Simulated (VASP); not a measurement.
# NaAg3 (Pm-3m) in VASP: single point with r2SCAN

Aim: the single point of NaAg3 with r2SCAN.

Program: VASP 6.6.1. These are calculated values, not measurements. Logs are shortened: lines on timing, memory, paths and dates and some standing lists are left out, and cuts for length are marked.

## Step 1: The structure

It takes space group Pm-3m (No. 221, cubic). Conventional cell: a = 4.244 Å, b = 4.244 Å, c = 4.244 Å, α = 90.00°, β = 90.00°, γ = 90.00°. Na (site symmetry m-3m) is surrounded by 12 Ag at 3.00 Å. Ag (site symmetry 4/mmm) has 4 Na at 3.00 Å and 8 Ag at 3.00 Å as nearest neighbours.

The cell comes from a database or a generator and needn't be the stable form of this composition.

## Step 2: Single point, r2SCAN

File POSCAR:

```
NaAg3
1.0
    4.2441940000      0.0000000000      0.0000000000
    0.0000000000      4.2441940000      0.0000000000
    0.0000000000      0.0000000000      4.2441940000
Na Ag
1 3
Direct
    0.0000000000      0.0000000000      0.0000000000
    0.0000000000      0.5000000000      0.5000000000
    0.5000000000      0.0000000000      0.5000000000
    0.5000000000      0.5000000000      0.0000000000
```

File INCAR.step1:

```
  PREC = Accurate
  ENCUT = 520
  ISMEAR = -1
  SIGMA = 0.02
  LREAL = F
  LASPH = T
  NELM = 100
  NBANDS = 28
  GGA = PE
  ALGO = Normal
  EDIFF = 1E-4
  LWAVE = T
  LCHARG = F
```

File INCAR.step2:

```
  PREC = Accurate
  ENCUT = 520
  EDIFF = 1E-6
  ISMEAR = -1
  SIGMA = 0.02
  LREAL = F
  LASPH = T
  NELM = 100
  ALGO = Normal
  ISIF = 2
  LWAVE = F
  LCHARG = F
  METAGGA = R2SCAN
  LMIXTAU = T
  NBANDS = 28
  ISTART = 1
```

File KPOINTS:

```
regular mesh
0
Gamma
  3 3 3
```

Potentials or basis: VASP PAW PBE potentials, release 64 (Na_pv, Ag).

Command:

```
$ cat potpaw_PBE.64/Na_pv/POTCAR potpaw_PBE.64/Ag/POTCAR > POTCAR
$ cp INCAR.step1 INCAR
$ mpirun -np 1 vasp_std > vasp.out
$ cp INCAR.step2 INCAR
$ mpirun -np 1 vasp_std > vasp.out
```

OUTCAR:

```text
PREC = Accurate
   ENCUT = 520
   EDIFF = 1E-6
   ISMEAR = -1
   LREAL = F
   LASPH = T
   NELM = 100
   ISIF = 2
   METAGGA = R2SCAN
   ISTART = 1

 ion  position               nearest neighbor table
   1  0.000  0.000  0.000-   2 3.00   3 3.00   4 3.00   2 3.00   3 3.00   2 3.00   4 3.00   2 3.00
                             3 3.00   4 3.00   3 3.00   4 3.00
   2  0.000  0.500  0.500-   1 3.00   3 3.00   4 3.00   1 3.00   4 3.00   1 3.00   3 3.00   1 3.00
                             3 3.00   4 3.00   4 3.00   3 3.00
   3  0.500  0.000  0.500-   1 3.00   2 3.00   4 3.00   1 3.00   4 3.00   2 3.00   4 3.00   4 3.00
                             1 3.00   2 3.00   1 3.00   2 3.00
   4  0.500  0.500  0.000-   1 3.00   2 3.00   3 3.00   2 3.00   3 3.00   1 3.00   3 3.00   3 3.00
                             1 3.00   2 3.00   2 3.00   1 3.00

  LATTYP: Found a simple cubic cell.
 ALAT       =     4.2441940000

  Lattice vectors:

 A1 = (   4.2441940000,   0.0000000000,   0.0000000000)
 A2 = (   0.0000000000,   4.2441940000,   0.0000000000)
 A3 = (   0.0000000000,   0.0000000000,   4.2441940000)

Analysis of symmetry for initial positions (statically):
=====================================================================
 Subroutine PRICEL returns:
 Original cell was already a primitive cell.

 Routine SETGRP: Setting up the symmetry group for a
 simple cubic supercell.

 Subroutine GETGRP returns: Found 48 space group operations
 (whereof 48 operations were pure point group operations)
 out of a pool of 48 trial point group operations.

The static configuration has the point symmetry O_h .

Analysis of symmetry for dynamics (positions and initial velocities):
=====================================================================
 Subroutine PRICEL returns:
 Original cell was already a primitive cell.

 Routine SETGRP: Setting up the symmetry group for a
 simple cubic supercell.

 Subroutine GETGRP returns: Found 48 space group operations
 (whereof 48 operations were pure point group operations)
 out of a pool of 48 trial point group operations.

The dynamic configuration has the point symmetry O_h .

 Subroutine INISYM returns: Found 48 space group operations
 (whereof 48 operations are pure point group operations),
 and found     1 'primitive' translations

----------------------------------------------------------------------------------------

                                     Primitive cell

  volume of cell :      76.4514

  direct lattice vectors                    reciprocal lattice vectors
     4.244194000  0.000000000  0.000000000     0.235615997  0.000000000  0.000000000
     0.000000000  4.244194000  0.000000000     0.000000000  0.235615997  0.000000000
     0.000000000  0.000000000  4.244194000     0.000000000  0.000000000  0.235615997

  length of vectors
     4.244194000  4.244194000  4.244194000     0.235615997  0.235615997  0.235615997

  position of ions in fractional coordinates (direct lattice)
     0.000000000  0.000000000  0.000000000
     0.000000000  0.500000000  0.500000000
     0.500000000  0.000000000  0.500000000
     0.500000000  0.500000000  0.000000000

  ion indices of the primitive-cell ions
   primitive index   ion index
                 1           1
                 2           2
                 3           3
                 4           4

----------------------------------------------------------------------------------------

 KPOINTS: regular mesh

Automatic generation of k-mesh.
 Grid dimensions read from file:
 generate k-points for:    3    3    3

 Generating k-lattice:

  Cartesian coordinates                     Fractional coordinates (reciprocal lattice)
     0.078538666  0.000000000  0.000000000     0.333333333  0.000000000  0.000000000
     0.000000000  0.078538666  0.000000000     0.000000000  0.333333333  0.000000000
     0.000000000  0.000000000  0.078538666     0.000000000  0.000000000  0.333333333

  Length of vectors
     0.078538666  0.078538666  0.078538666

  Shift w.r.t. Gamma in fractional coordinates (k-lattice)
     0.000000000  0.000000000  0.000000000

 Subroutine IBZKPT returns following result:
 ===========================================

 Found      4 irreducible k-points:

 Following reciprocal coordinates:
            Coordinates               Weight
  0.000000  0.000000  0.000000      1.000000
  0.333333  0.000000  0.000000      6.000000
  0.333333  0.333333  0.000000     12.000000
  0.333333  0.333333  0.333333      8.000000
   k-points           NKPTS =      4   k-points in BZ     NKDIM =      4   number of bands    NBANDS=     28
   number of dos      NEDOS =    301   number of ions     NIONS =      4
   total plane-waves  NPLWV =  32768
   dimension x,y,z NGX =    32 NGY =   32 NGZ =   32
   dimension x,y,z NGXF=    64 NGYF=   64 NGZF=   64
   ions per type =               1   3
   NGX,Y,Z   is equivalent  to a cutoff of  12.53, 12.53, 12.53 a.u.
   NGXF,Y,Z  is equivalent  to a cutoff of  25.07, 25.07, 25.07 a.u.
 SYSTEM =  unknown system
   PREC   = accura    normal or accurate (medium, high low for compatibility)
   ISTART =      1    job   : 0-new  1-cont  2-samecut
   ICHARG =      0    charge: 1-file 2-atom 10-const
   ISPIN  =      1    spin polarized calculation?
   LNONCOLLINEAR =      F non collinear calculations
   LSORBIT =      F    spin-orbit coupling
   LASPH  =      T    aspherical Exc in radial PAW
   ENCUT  =  520.0 eV  38.22 Ry    6.18 a.u.   7.89  7.89  7.89*2*pi/ulx,y,z
   NELM   =    100;   NELMIN=  2; NELMDL=  0     # of ELM steps
   EDIFF  = 0.1E-05   stopping-criterion for ELM
   LREAL  =      F    real-space projection
   EDIFFG = 0.1E-04   stopping-criterion for IOM
   NSW    =      0    number of steps for IOM
   IBRION =     -1    ionic relax: 0-MD 1-quasi-New 2-CG
   NFREE  =      0    steps in history (QN), initial steepest desc. (CG)
   ISIF   =      2    stress and relaxation
   ISYM   =      2    0-nonsym 1-usesym 2-fastsym
   POTIM  = 0.5000    time-step for ionic-motion
   TEBEG  =    0.0;   TEEND  =   0.0 temperature during run
   PSTRESS=    0.0 pullay stress
   NELECT =      40.0000    total number of electrons
   NUPDOWN=      -1.0000    fix difference up-down
   EMIN   =  10.00;   EMAX   =-10.00  energy-range for DOS
   EFERMI =   0.00;   METHOD = LEGACY
   ISMEAR =    -1;   SIGMA  =   0.02  broadening in eV -4-tet -1-fermi 0-gaus
   EFERMI_NEDOS =   21; number of points for ismear=-14 and -15
   IALGO  =     38    algorithm
   IMIX   =      4    mixing-type and parameters
     AMIX     =   0.40;   BMIX     =  1.00
     AMIX_MAG =   1.60;   BMIX_MAG =  1.00
  volume/ion in A,a.u.               =      19.11       128.98
  Fermi-wavevector in a.u.,A,eV,Ry     =   1.319166  2.492863 23.676860  1.740200
  Thomas-Fermi vector in A             =   2.449084
   LORBIT       =      0    0 simple, 1 ext, 2 COOP (PROOUT), +10 PAW based schemes
   METAGGA = R2SCAN    functional components
   LHFCALC =     F    Hartree Fock is set to
   AEXX    =    0.0000 exact exchange contribution
   IVDW    =     0    specifies the selected vdW correction
   LEPSILON=     F    determine dielectric tensor
   LRPA    =     F    only Hartree local field effects (RPA)
 non-spin polarized calculation
  energy-cutoff  :      520.00
  volume of cell :       76.45
 maximum number of plane-waves:      2103
 NGX is ok and might be reduce to    32
   NGX = 15   NGY = 15   NGZ = 15

 number of electron      39.9999985 magnetization

 Free energy of the ion-electron system (eV)
  ---------------------------------------------------
  ext. energy  EPLUGINS =         0.00000000
  ---------------------------------------------------
  free energy    TOTEN  =       -67.14158069 eV

  energy without entropy =      -67.13158357  energy(sigma->0) =      -67.13658213

 E-fermi :   5.5942     XC(G=0): -11.4173

 val. band max:        5.5722317901   @ k =   0.3333   0.3333   0.0000
 cond. band min:       6.4023966669   @ k =   0.3333   0.3333   0.3333
 fundamental gap:      0.8301648768
 Fermi energy:         5.5942040537

 k-point     1 :       0.0000    0.0000    0.0000
  band No.  band energies     occupation
      1     -19.0659      2.00000
      2     -19.0659      2.00000
      3     -19.0659      2.00000
      4      -0.9178      2.00000
      5      -0.1974      2.00000
      6       0.0200      2.00000
[... 20 lines left out ...]
     27      16.3350      0.00000
     28      16.3350      0.00000

 k-point     2 :       0.3333    0.0000    0.0000
  band No.  band energies     occupation
      1     -19.0720      2.00000
      2     -19.0663      2.00000
      3     -19.0663      2.00000
      4      -0.1355      2.00000
      5       0.1533      2.00000
      6       0.1576      2.00000
[... 20 lines left out ...]
     27      13.5277      0.00000
     28      15.2259      0.00000

 k-point     3 :       0.3333    0.3333    0.0000
  band No.  band energies     occupation
      1     -19.0716      2.00000
      2     -19.0709      2.00000
      3     -19.0666      2.00000
      4       0.2248      2.00000
      5       0.3648      2.00000
      6       0.6108      2.00000
[... 20 lines left out ...]
     27      15.3564      0.00000
     28      15.7765      0.00000

 k-point     4 :       0.3333    0.3333    0.3333
  band No.  band energies     occupation
      1     -19.0711      2.00000
      2     -19.0700      2.00000
      3     -19.0700      2.00000
      4      -0.0143      2.00000
      5       0.2827      2.00000
      6       0.3700      2.00000
[... 20 lines left out ...]
     27      18.2457      0.00000
     28      18.2457      0.00000

------------------------ aborting loop because EDIFF is reached ----------------------------------------

  FORCE on cell =-STRESS in cart. coord.  units (eV):
  Direction    XX          YY          ZZ          XY          YZ          ZX
  --------------------------------------------------------------------------------------
  -------------------------------------------------------------------------------------
  Total       -0.8168362     -0.8168362     -0.8168362      0.0000000      0.0000000     -0.0000000
  in kB      -17.1182709    -17.1182709    -17.1182709      0.0000000      0.0000000     -0.0000000
  external PRESSURE =     -17.1182709 kB  Pullay stress =       0.0000000 kB

 VOLUME and BASIS-vectors are now :
 -----------------------------------------------------------------------------
  energy-cutoff  :      520.00
  volume of cell :       76.45
      direct lattice vectors                 reciprocal lattice vectors
     4.244194000  0.000000000  0.000000000     0.235615997  0.000000000  0.000000000
     0.000000000  4.244194000  0.000000000     0.000000000  0.235615997  0.000000000
     0.000000000  0.000000000  4.244194000     0.000000000  0.000000000  0.235615997

 POSITION                                       TOTAL-FORCE (eV/Angst)
 -----------------------------------------------------------------------------------
      0.00000      0.00000      0.00000         0.000000      0.000000      0.000000
      0.00000      2.12210      2.12210         0.000000      0.000000      0.000000
      2.12210      0.00000      2.12210         0.000000      0.000000      0.000000
      2.12210      2.12210      0.00000         0.000000      0.000000      0.000000
 -----------------------------------------------------------------------------------
    total drift:                                0.000000     -0.000000     -0.000000

  FREE ENERGIE OF THE ION-ELECTRON SYSTEM (eV)
  ---------------------------------------------------
  free  energy   TOTEN  =       -67.1415806897 eV

  energy  without entropy=      -67.1315835745  energy(sigma->0) =      -67.13658213
```

It took 26 s on 1 thread of Intel Xeon Platinum 8375C at 2.90GHz (Ice Lake), shared host; peak memory 0.19 GiB.

Results:

```
Free energy            : -67.1416 eV
Pressure               : -1.7 GPa
Band gap on the k mesh : none (metal or under the smearing width)
```

Levels at points of the mesh, in eV from the Fermi level:
```csv
k point,band 17,band 18,band 19,band 20,band 21,band 22
"(0.00, 0.00, 0.00)",-3.02,-3.02,-3.02,2.39,2.39,2.39
```

Caveat: the k mesh is coarse (spacing up to 0.49 Å⁻¹), so the values aren't converged; the PAW data sets were made with another functional, which shifts forces and pressure a little.
